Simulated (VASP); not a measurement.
# Mg3InP (Pm-3m) in VASP: further runs

The runs below take Mg3InP through single point, relaxation of cell and atoms, with revPBE.

Program: VASP 6.6.1. These are calculated values, not measurements. Logs are shortened: lines on timing, memory, paths and dates and some standing lists are left out, and cuts for length are marked.

## 1. The crystal as given

Symmetry: Pm-3m, No. 221, cubic system. The conventional cell has a = 4.983 Å, b = 4.983 Å, c = 4.983 Å, α = 90.00°, β = 90.00°, γ = 90.00°. In (site symmetry m-3m) is surrounded by 12 Mg at 3.52 Å. Around P (site symmetry m-3m) lie 6 Mg at 2.49 Å. Mg (site symmetry 4/mmm) is surrounded by 2 P at 2.49 Å.

The cell comes from a database or a generator and needn't be the stable form of this composition.

## 2. Single point, revPBE

INCAR

```
  PREC = Accurate
  ENCUT = 520
  EDIFF = 1E-6
  ISMEAR = -1
  SIGMA = 0.05
  LREAL = F
  LASPH = T
  NELM = 100
  ALGO = Normal
  ISIF = 2
  LWAVE = F
  LCHARG = T
  GGA = RE
  LELF = T
  LVHAR = T
  NBANDS = 20
```

KPOINTS

```
Automatic mesh
0
Gamma
  5 5 5
```

POSCAR

```
Mg3InP
1.0
    4.9825269596      0.0000000000      0.0000000000
    0.0000000000      4.9825269596      0.0000000000
    0.0000000000      0.0000000000      4.9825269596
In P Mg
1 1 3
Direct
    0.0000000000      0.0000000000      0.0000000000
    0.5000000000      0.5000000000      0.5000000000
    0.0000000000      0.5000000000      0.5000000000
    0.5000000000      0.0000000000      0.5000000000
    0.5000000000      0.5000000000      0.0000000000
```

Potentials or basis: VASP PAW PBE potentials, release 64 (In_d, P, Mg).

Run with:

```console
cat potpaw_PBE.64/In_d/POTCAR potpaw_PBE.64/P/POTCAR potpaw_PBE.64/Mg/POTCAR > POTCAR
mpirun -np 1 vasp_std > vasp.out
```

OUTCAR:

```text
PREC = Accurate
   ENCUT = 520
   EDIFF = 1E-6
   ISMEAR = -1
   LREAL = F
   LASPH = T
   NELM = 100
   ISIF = 2
   GGA = RE

 ion  position               nearest neighbor table
   1  0.000  0.000  0.000-   3 3.52   4 3.52   5 3.52   3 3.52   4 3.52   3 3.52   5 3.52   3 3.52
                             4 3.52   5 3.52   4 3.52   5 3.52
   2  0.500  0.500  0.500-   3 2.49   4 2.49   5 2.49   5 2.49   4 2.49   3 2.49
   3  0.000  0.500  0.500-   2 2.49   2 2.49   4 3.52   5 3.52   1 3.52   5 3.52   1 3.52   4 3.52
                             1 3.52   1 3.52   4 3.52   5 3.52   5 3.52   4 3.52
   4  0.500  0.000  0.500-   2 2.49   2 2.49   3 3.52   5 3.52   1 3.52   5 3.52   1 3.52   3 3.52
                             5 3.52   5 3.52   1 3.52   3 3.52   1 3.52   3 3.52
   5  0.500  0.500  0.000-   2 2.49   2 2.49   3 3.52   4 3.52   1 3.52   3 3.52   4 3.52   1 3.52
                             4 3.52   4 3.52   1 3.52   3 3.52   3 3.52   1 3.52

  LATTYP: Found a simple cubic cell.
 ALAT       =     4.9825269596

  Lattice vectors:

 A1 = (   4.9825269596,   0.0000000000,   0.0000000000)
 A2 = (   0.0000000000,   4.9825269596,   0.0000000000)
 A3 = (   0.0000000000,   0.0000000000,   4.9825269596)

Analysis of symmetry for initial positions (statically):
=====================================================================
 Subroutine PRICEL returns:
 Original cell was already a primitive cell.

 Routine SETGRP: Setting up the symmetry group for a
 simple cubic supercell.

 Subroutine GETGRP returns: Found 48 space group operations
 (whereof 48 operations were pure point group operations)
 out of a pool of 48 trial point group operations.

The static configuration has the point symmetry O_h .

Analysis of symmetry for dynamics (positions and initial velocities):
=====================================================================
 Subroutine PRICEL returns:
 Original cell was already a primitive cell.

 Routine SETGRP: Setting up the symmetry group for a
 simple cubic supercell.

 Subroutine GETGRP returns: Found 48 space group operations
 (whereof 48 operations were pure point group operations)
 out of a pool of 48 trial point group operations.

The dynamic configuration has the point symmetry O_h .

 Subroutine INISYM returns: Found 48 space group operations
 (whereof 48 operations are pure point group operations),
 and found     1 'primitive' translations

----------------------------------------------------------------------------------------

                                     Primitive cell

  volume of cell :     123.6941

  direct lattice vectors                    reciprocal lattice vectors
     4.982526960  0.000000000  0.000000000     0.200701373  0.000000000  0.000000000
     0.000000000  4.982526960  0.000000000     0.000000000  0.200701373  0.000000000
     0.000000000  0.000000000  4.982526960     0.000000000  0.000000000  0.200701373

  length of vectors
     4.982526960  4.982526960  4.982526960     0.200701373  0.200701373  0.200701373

  position of ions in fractional coordinates (direct lattice)
     0.000000000  0.000000000  0.000000000
     0.500000000  0.500000000  0.500000000
     0.000000000  0.500000000  0.500000000
     0.500000000  0.000000000  0.500000000
     0.500000000  0.500000000  0.000000000

  ion indices of the primitive-cell ions
   primitive index   ion index
                 1           1
                 2           2
                 3           3
                 4           4
                 5           5

----------------------------------------------------------------------------------------

 KPOINTS: Automatic mesh

Automatic generation of k-mesh.
 Grid dimensions read from file:
 generate k-points for:    5    5    5

 Generating k-lattice:

  Cartesian coordinates                     Fractional coordinates (reciprocal lattice)
     0.040140275  0.000000000  0.000000000     0.200000000  0.000000000  0.000000000
     0.000000000  0.040140275  0.000000000     0.000000000  0.200000000  0.000000000
     0.000000000  0.000000000  0.040140275     0.000000000  0.000000000  0.200000000

  Length of vectors
     0.040140275  0.040140275  0.040140275

  Shift w.r.t. Gamma in fractional coordinates (k-lattice)
     0.000000000  0.000000000  0.000000000

 Subroutine IBZKPT returns following result:
 ===========================================

 Found     10 irreducible k-points:

 Following reciprocal coordinates:
            Coordinates               Weight
  0.000000  0.000000  0.000000      1.000000
  0.200000  0.000000  0.000000      6.000000
  0.400000  0.000000  0.000000      6.000000
  0.200000  0.200000  0.000000     12.000000
  0.400000  0.200000  0.000000     24.000000
  0.400000  0.400000  0.000000     12.000000
  0.200000  0.200000  0.200000      8.000000
  0.400000  0.200000  0.200000     24.000000
  0.400000  0.400000  0.200000     24.000000
  0.400000  0.400000  0.400000      8.000000
   k-points           NKPTS =     10   k-points in BZ     NKDIM =     10   number of bands    NBANDS=     20
   number of dos      NEDOS =    301   number of ions     NIONS =      5
   total plane-waves  NPLWV =  64000
   dimension x,y,z NGX =    40 NGY =   40 NGZ =   40
   dimension x,y,z NGXF=    80 NGYF=   80 NGZF=   80
   ions per type =               1   1   3
   NGX,Y,Z   is equivalent  to a cutoff of  13.35, 13.35, 13.35 a.u.
   NGXF,Y,Z  is equivalent  to a cutoff of  26.69, 26.69, 26.69 a.u.
 SYSTEM =  unknown system
   PREC   = accura    normal or accurate (medium, high low for compatibility)
   ISTART =      0    job   : 0-new  1-cont  2-samecut
   ICHARG =      2    charge: 1-file 2-atom 10-const
   ISPIN  =      1    spin polarized calculation?
   LNONCOLLINEAR =      F non collinear calculations
   LSORBIT =      F    spin-orbit coupling
   LASPH  =      T    aspherical Exc in radial PAW
   ENCUT  =  520.0 eV  38.22 Ry    6.18 a.u.   9.26  9.26  9.26*2*pi/ulx,y,z
   NELM   =    100;   NELMIN=  2; NELMDL= -5     # of ELM steps
   EDIFF  = 0.1E-05   stopping-criterion for ELM
   LREAL  =      F    real-space projection
   EDIFFG = 0.1E-04   stopping-criterion for IOM
   NSW    =      0    number of steps for IOM
   IBRION =     -1    ionic relax: 0-MD 1-quasi-New 2-CG
   NFREE  =      0    steps in history (QN), initial steepest desc. (CG)
   ISIF   =      2    stress and relaxation
   ISYM   =      2    0-nonsym 1-usesym 2-fastsym
   POTIM  = 0.5000    time-step for ionic-motion
   TEBEG  =    0.0;   TEEND  =   0.0 temperature during run
   PSTRESS=    0.0 pullay stress
   NELECT =      24.0000    total number of electrons
   NUPDOWN=      -1.0000    fix difference up-down
   EMIN   =  10.00;   EMAX   =-10.00  energy-range for DOS
   EFERMI =   0.00;   METHOD = LEGACY
   ISMEAR =    -1;   SIGMA  =   0.05  broadening in eV -4-tet -1-fermi 0-gaus
   EFERMI_NEDOS =   21; number of points for ismear=-14 and -15
   IALGO  =     38    algorithm
   IMIX   =      4    mixing-type and parameters
     AMIX     =   0.40;   BMIX     =  1.00
     AMIX_MAG =   1.60;   BMIX_MAG =  1.00
  volume/ion in A,a.u.               =      24.74       166.95
  Fermi-wavevector in a.u.,A,eV,Ry     =   0.947754  1.790995 12.221263  0.898237
  Thomas-Fermi vector in A             =   2.075877
   LORBIT       =      0    0 simple, 1 ext, 2 COOP (PROOUT), +10 PAW based schemes
   GGA     = RE    functional components
   LHFCALC =     F    Hartree Fock is set to
   AEXX    =    0.0000 exact exchange contribution
   IVDW    =     0    specifies the selected vdW correction
   LEPSILON=     F    determine dielectric tensor
   LRPA    =     F    only Hartree local field effects (RPA)
 non-spin polarized calculation
  energy-cutoff  :      520.00
  volume of cell :      123.69
 maximum number of plane-waves:      3345
 NGX is ok and might be reduce to    40
   NGX = 19   NGY = 19   NGZ = 19

 number of electron      24.0000010 magnetization

 Free energy of the ion-electron system (eV)
  ---------------------------------------------------
  ext. energy  EPLUGINS =         0.00000000
  ---------------------------------------------------
  free energy    TOTEN  =       -12.02262587 eV

  energy without entropy =      -11.99024824  energy(sigma->0) =      -12.00643706

 E-fermi :   3.9972     XC(G=0):  -8.6701

 val. band max:        3.9896745915   @ k =   0.4000   0.4000   0.0000
 cond. band min:       4.1193304241   @ k =   0.2000   0.2000   0.0000
 fundamental gap:      0.1296558327
 Fermi energy:         3.9972209452

 k-point     1 :       0.0000    0.0000    0.0000
  band No.  band energies     occupation
      1     -10.3043      2.00000
      2     -10.3043      2.00000
      3     -10.3043      2.00000
      4     -10.3014      2.00000
      5     -10.3014      2.00000
      6      -7.3326      2.00000
[... 12 lines left out ...]
     19       8.1458      0.00000
     20       9.1213      0.00000

 k-point     2 :       0.2000    0.0000    0.0000
  band No.  band energies     occupation
      1     -10.3054      2.00000
      2     -10.3054      2.00000
      3     -10.3042      2.00000
      4     -10.3012      2.00000
      5     -10.2982      2.00000
      6      -7.2662      2.00000
[... 12 lines left out ...]
     19       7.8558      0.00000
     20       8.2841      0.00000

 k-point     3 :       0.4000    0.0000    0.0000
  band No.  band energies     occupation
      1     -10.3071      2.00000
      2     -10.3071      2.00000
      3     -10.3040      2.00000
      4     -10.3009      2.00000
      5     -10.2930      2.00000
      6      -7.1500      2.00000
[... 12 lines left out ...]
     19       8.5699      0.00000
     20       8.8767      0.00000

 k-point     4 :       0.2000    0.2000    0.0000
  band No.  band energies     occupation
      1     -10.3068      2.00000
      2     -10.3053      2.00000
      3     -10.3052      2.00000
      4     -10.2995      2.00000
      5     -10.2964      2.00000
      6      -7.2028      2.00000
[... 107 lines left out ...]
 k-point     9 :       0.4000    0.4000    0.2000
  band No.  band energies     occupation
      1     -10.3117      2.00000
      2     -10.3083      2.00000
      3     -10.3082      2.00000
      4     -10.2934      2.00000
      5     -10.2881      2.00000
      6      -6.9455      2.00000
[... 12 lines left out ...]
     19       9.1428      0.00000
     20      10.1322      0.00000

 k-point    10 :       0.4000    0.4000    0.4000
  band No.  band energies     occupation
      1     -10.3110      2.00000
      2     -10.3106      2.00000
      3     -10.3106      2.00000
      4     -10.2880      2.00000
      5     -10.2880      2.00000
      6      -6.8638      2.00000
[... 12 lines left out ...]
     19       9.9543      0.00000
     20      10.7877      0.00000

------------------------ aborting loop because EDIFF is reached ----------------------------------------

  FORCE on cell =-STRESS in cart. coord.  units (eV):
  Direction    XX          YY          ZZ          XY          YZ          ZX
  --------------------------------------------------------------------------------------
  -------------------------------------------------------------------------------------
  Total       -0.1123060     -0.1123060     -0.1123060      0.0000000      0.0000000      0.0000000
  in kB       -1.4546707     -1.4546707     -1.4546707      0.0000000      0.0000000      0.0000000
  external PRESSURE =      -1.4546707 kB  Pullay stress =       0.0000000 kB

 VOLUME and BASIS-vectors are now :
 -----------------------------------------------------------------------------
  energy-cutoff  :      520.00
  volume of cell :      123.69
      direct lattice vectors                 reciprocal lattice vectors
     4.982526960  0.000000000  0.000000000     0.200701373  0.000000000  0.000000000
     0.000000000  4.982526960  0.000000000     0.000000000  0.200701373  0.000000000
     0.000000000  0.000000000  4.982526960     0.000000000  0.000000000  0.200701373

 POSITION                                       TOTAL-FORCE (eV/Angst)
 -----------------------------------------------------------------------------------
      0.00000      0.00000      0.00000         0.000000      0.000000      0.000000
      2.49126      2.49126      2.49126         0.000000      0.000000      0.000000
      0.00000      2.49126      2.49126         0.000000      0.000000      0.000000
      2.49126      0.00000      2.49126         0.000000      0.000000      0.000000
      2.49126      2.49126      0.00000         0.000000      0.000000      0.000000
 -----------------------------------------------------------------------------------
    total drift:                               -0.000000      0.000000      0.000000

  FREE ENERGIE OF THE ION-ELECTRON SYSTEM (eV)
  ---------------------------------------------------
  free  energy   TOTEN  =       -12.0226258677 eV

  energy  without entropy=      -11.9902482441  energy(sigma->0) =      -12.00643706
```

It took 13 s on 1 thread of Intel Xeon 6975P-C (Granite Rapids), shared host; peak memory 0.25 GiB.

Results:

| Quantity | Value |
| --- | --- |
| Free energy | -12.0226 eV |
| Pressure | -0.1 GPa |
| Band gap on the k mesh | none (metal or under the smearing width) |

Caveat: the PAW data sets were made with another functional, which shifts forces and pressure a little.

## 3. Relaxation of cell and atoms, revPBE

This run uses another cell than the first one, of 15.89 Å³/atom, 0.642 times its volume.

INCAR

```
PREC     = Accurate       # precision mode
ENCUT    = 600            # plane-wave cutoff, eV
EDIFF    = 1E-6           # SCF threshold, eV
ISMEAR   = -1             # smearing method
SIGMA    = 0.05           # smearing width, eV
LREAL    = False          # projectors in reciprocal space
LASPH    = True           # aspherical terms in the spheres
NELM     = 80             # most SCF steps
ALGO     = Normal         # electronic algorithm
ISIF     = 3              # what is computed and relaxed
LWAVE    = False          # write WAVECAR
LCHARG   = False          # write CHGCAR
GGA      = RE             # functional
IBRION   = 2              # ionic algorithm
NSW      = 70             # ionic steps
EDIFFG   = -0.02          # ionic threshold
```

KPOINTS is that of step 2.

POSCAR, as its differences from that of step 2:

```diff
@@ -2,5 +2,5 @@
 1.0
-    4.9825269596      0.0000000000      0.0000000000
-    0.0000000000      4.9825269596      0.0000000000
-    0.0000000000      0.0000000000      4.9825269596
+    4.2991753300      0.0000000000      0.0000000000
+    0.0000000000      4.2991753300      0.0000000000
+    0.0000000000      0.0000000000      4.2991753300
 In P Mg
```

Potentials or basis: VASP PAW PBE potentials, release 64 (In_d, P, Mg).

Run with:

```console
cat potpaw_PBE.64/In_d/POTCAR potpaw_PBE.64/P/POTCAR potpaw_PBE.64/Mg/POTCAR > POTCAR
mpirun -np 1 vasp_std > vasp.out
```

It took 69 s on 1 thread of Intel Xeon 6975P-C (Granite Rapids), shared host; peak memory 0.21 GiB.

The run converged. Its results:

* Free energy: -12.0178 eV
* Relaxed volume: 24.60 Å³/atom
* Relaxed cell: a = 4.973 Å, b = 4.973 Å, c = 4.973 Å, α = 90.00°, β = 90.00°, γ = 90.00°
* Space group after relaxing (to 0.05 Å): Pm-3m (No. 221)
* Energy gained by relaxing: 829.8 meV/atom
* Ionic steps: 19
* Pressure after relaxing: 0.1 GPa
* Band gap on the k mesh: none (metal or under the smearing width)

Step by step:
| step | energy change (eV) | largest force (eV/Å) | pressure (GPa) | volume (Å³) |
| --- | --- | --- | --- | --- |
| 1 | 0.0000 | 0.0000 | 44.06 | 79.46 |
| 2 | -3.8965 | 0.0000 | -4.00 | 141.07 |
| 3 | -4.1446 | 0.0000 | 0.70 | 121.22 |
| 4 | -4.1489 | 0.0000 | -0.13 | 123.70 |
| 5 | -4.1487 | 0.0000 | 0.20 | 122.68 |
| 6 | -4.1487 | 0.0000 | 0.20 | 122.69 |
| 7 | -4.1487 | 0.0000 | 0.19 | 122.70 |
| 8 | -4.1487 | 0.0000 | 0.19 | 122.70 |
| 9 | -4.1487 | 0.0000 | 0.19 | 122.70 |
| 10 | -4.1487 | 0.0000 | 0.19 | 122.70 |
| 11 | -4.1487 | 0.0000 | 0.20 | 122.70 |
| 12 | -4.1487 | 0.0000 | 0.20 | 122.70 |
| 13 | -4.1487 | 0.0000 | 0.20 | 122.70 |
| 14 | -4.1487 | 0.0000 | 0.20 | 122.71 |
| 15 | -4.1487 | 0.0000 | 0.20 | 122.72 |
| 16 | -4.1487 | 0.0000 | 0.18 | 122.73 |
| 17 | -4.1488 | 0.0000 | 0.17 | 122.77 |
| 18 | -4.1488 | 0.0000 | 0.14 | 122.84 |
| 19 | -4.1489 | 0.0000 | 0.10 | 122.98 |

Final structure:
```cif
data_structure
_symmetry_space_group_name_H-M 'P 1'
_symmetry_Int_Tables_number 1
_cell_length_a 4.9729
_cell_length_b 4.9729
_cell_length_c 4.9729
_cell_angle_alpha 90.000
_cell_angle_beta 90.000
_cell_angle_gamma 90.000
_cell_volume 122.98
loop_
_atom_site_label
_atom_site_type_symbol
_atom_site_fract_x
_atom_site_fract_y
_atom_site_fract_z
_atom_site_occupancy
In1 In 0.00000 0.00000 0.00000 1
P1 P 0.50000 0.50000 0.50000 1
Mg1 Mg 0.00000 0.50000 0.50000 1
Mg2 Mg 0.50000 0.00000 0.50000 1
Mg3 Mg 0.50000 0.50000 0.00000 1
```

Levels at points of the mesh, in eV from the Fermi level:
```
           k point  band 8  band 9  band 10  band 11  band 12  band 13  band 14  band 15  band 16
(0.00, 0.00, 0.00)   -3.80   -3.80    -3.80    -0.04    -0.04     1.29     1.29     1.29     2.19
```

Caveat: the volume moved by over 15 % at a fixed basis, so the end points are rough; the PAW data sets were made with another functional, which shifts forces and pressure a little.
